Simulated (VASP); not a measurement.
# Settings for BN: optical spectrum by time evolution

BN, F-43m (no. 216), 2 atoms in the cell. PBE, TDDFT by time evolution; PAW potentials N_GW, B_GW (PBE set). VASP 6.6.1.

Wanted: ε at zero frequency, electronic within 1 %; spectrum broadened by 0.3 eV (imaginary part of ε) within 10 %.

POSCAR:
```
BN
1.0
    0.0000000000      1.8130010000      1.8130010000
    1.8130010000      0.0000000000      1.8130010000
    1.8130010000      1.8130010000      0.0000000000
N B
1 1
Direct
    0.2500000000      0.2500000000      0.2500000000
    0.0000000000      0.0000000000      0.0000000000
```

The series start from Time steps: 1000; Largest pair energy, which also ends the spectrum (eV): 20; Conduction bands in the pairs: 8; k mesh: 4 × 4 × 4. Each series keeps the choices made before it, and each single choice may use up half of a tolerance. Times cover all steps of a run.

## Time steps

| Time steps | ε at zero frequency, electronic | Spectrum broadened by 0.3 eV (imaginary part of ε), largest deviation against the largest value | Time (s) |
|---|---|---|---|
| 200 | 4.877 | 0.94 % | 10 |
| 500 | 5.053 | 0.16 % | 22 |
| 1000 (reference) | 4.897 | 0 % | 41 |

Chosen: 1000; the next looser run is off by more than half of the tolerance, so convergence isn't shown beyond this value.

## Largest pair energy, which also ends the spectrum (eV)

| Largest pair energy, which also ends the spectrum (eV) | ε at zero frequency, electronic | Spectrum broadened by 0.3 eV (imaginary part of ε), largest deviation against the largest value | Time (s) |
|---|---|---|---|
| 8 | 1 | 100 % | 18 |
| 14 | 4.241 | 22 % | 30 |
| 20 (reference) | 4.897 | 0 % | 41 |

Chosen: 20; the next looser run is off by more than half of the tolerance, so convergence isn't shown beyond this value.

## Conduction bands in the pairs

| Conduction bands in the pairs | ε at zero frequency, electronic | Spectrum broadened by 0.3 eV (imaginary part of ε), largest deviation against the largest value | Time (s) |
|---|---|---|---|
| 2 | 4.234 | 14 % | 42 |
| 4 | 4.897 | 0 % | 41 |
| 8 (reference) | 4.897 | 0 % | 41 |

Chosen: 4, the loosest value from which every tighter one stays within half of the tolerance.

## k mesh

| k mesh | ε at zero frequency, electronic | Spectrum broadened by 0.3 eV (imaginary part of ε), largest deviation against the largest value | Time (s) |
|---|---|---|---|
| 3 × 3 × 3 | 5.864 | 43 % | 38 |
| 4 × 4 × 4 (reference) | 4.897 | 0 % | 41 |

Chosen: 4 × 4 × 4; the next looser run is off by more than half of the tolerance, so convergence isn't shown beyond this value.

## All choices together

| Input | ε at zero frequency, electronic | Spectrum broadened by 0.3 eV (imaginary part of ε), largest deviation against the largest value | Time (s) |
|---|---|---|---|
| NELM 101 (naive) | 5.204 | 12 % | 6.4 |
| chosen settings | 4.897 | 0 % | 41 |
| reference settings throughout | 4.897 | 0 % | 41 |

The chosen settings stay within the tolerance of the reference run, but the reference itself isn't shown to be converged in: Time steps, Largest pair energy, which also ends the spectrum (eV), k mesh.

## The input

INCAR.step1:
```
ALGO     = Normal         # electronic algorithm
CSHIFT   = 0.1          
EDIFF    = 1E-7           # SCF threshold, eV
ENCUT    = 420            # plane-wave cutoff, eV
GGA      = PE             # functional
ISMEAR   = 0              # smearing method
KPAR     = 4            
LASPH    = True           # aspherical terms in the spheres
LCHARG   = False          # write CHGCAR
LOPTICS  = True           # frequency-dependent dielectric function
LWAVE    = True           # write WAVECAR
NBANDS   = 16             # bands
NEDOS    = 2000           # points of the DOS
PREC     = Accurate       # precision mode
SIGMA    = 0.02           # smearing width, eV
```

INCAR.step2:
```
ALGO     = TIMEEV         # electronic algorithm
CSHIFT   = 0.2          
ENCUT    = 420            # plane-wave cutoff, eV
GGA      = PE             # functional
IEPSILON = 1            
ISMEAR   = 0              # smearing method
ISTART   = 1            
KPAR     = 4            
LADDER   = False        
LASPH    = True           # aspherical terms in the spheres
LCHARG   = False          # write CHGCAR
LFXC     = True         
LHARTREE = True         
LWAVE    = False          # write WAVECAR
NBANDS   = 16             # bands
NBANDSO  = 4            
NBANDSV  = 4            
NELM     = 1000           # most SCF steps
OMEGAMAX = 20           
PREC     = Accurate       # precision mode
SIGMA    = 0.02           # smearing width, eV
```

KPOINTS:
```
Automatic mesh
0
Gamma
  4 4 4
  0 0 0
```

Commands (each step's output is kept before the next begins):
```
cat potpaw_PBE.64/N_GW/POTCAR potpaw_PBE.64/B_GW/POTCAR > POTCAR
cp INCAR.step1 INCAR
mpirun -np 4 vasp_std > vasp.out
cp INCAR.step2 INCAR
mpirun -np 4 vasp_std > vasp.out
```

Limits: The 4×4×4 mesh is coarse for a spectrum: peaks stand apart that a denser mesh merges; the pairs hold 4 valence and 4 conduction bands, and what lies beyond is missing from ε; spectra are compared up to 15 eV.

The chosen input took VASP 6.6.1 41 s on 4 cores (AMD EPYC 7R13 (Zen 3)), a shared host.

## An input that fails: no orbital derivatives

It runs to its end, but against the unchanged starting input it is off by 80 % in the ε at zero frequency, electronic, 100 % in the spectrum broadened by 0.3 eV (imaginary part of ε).

Changes against the starting input:
```
(step 1)
- LOPTICS = True
```
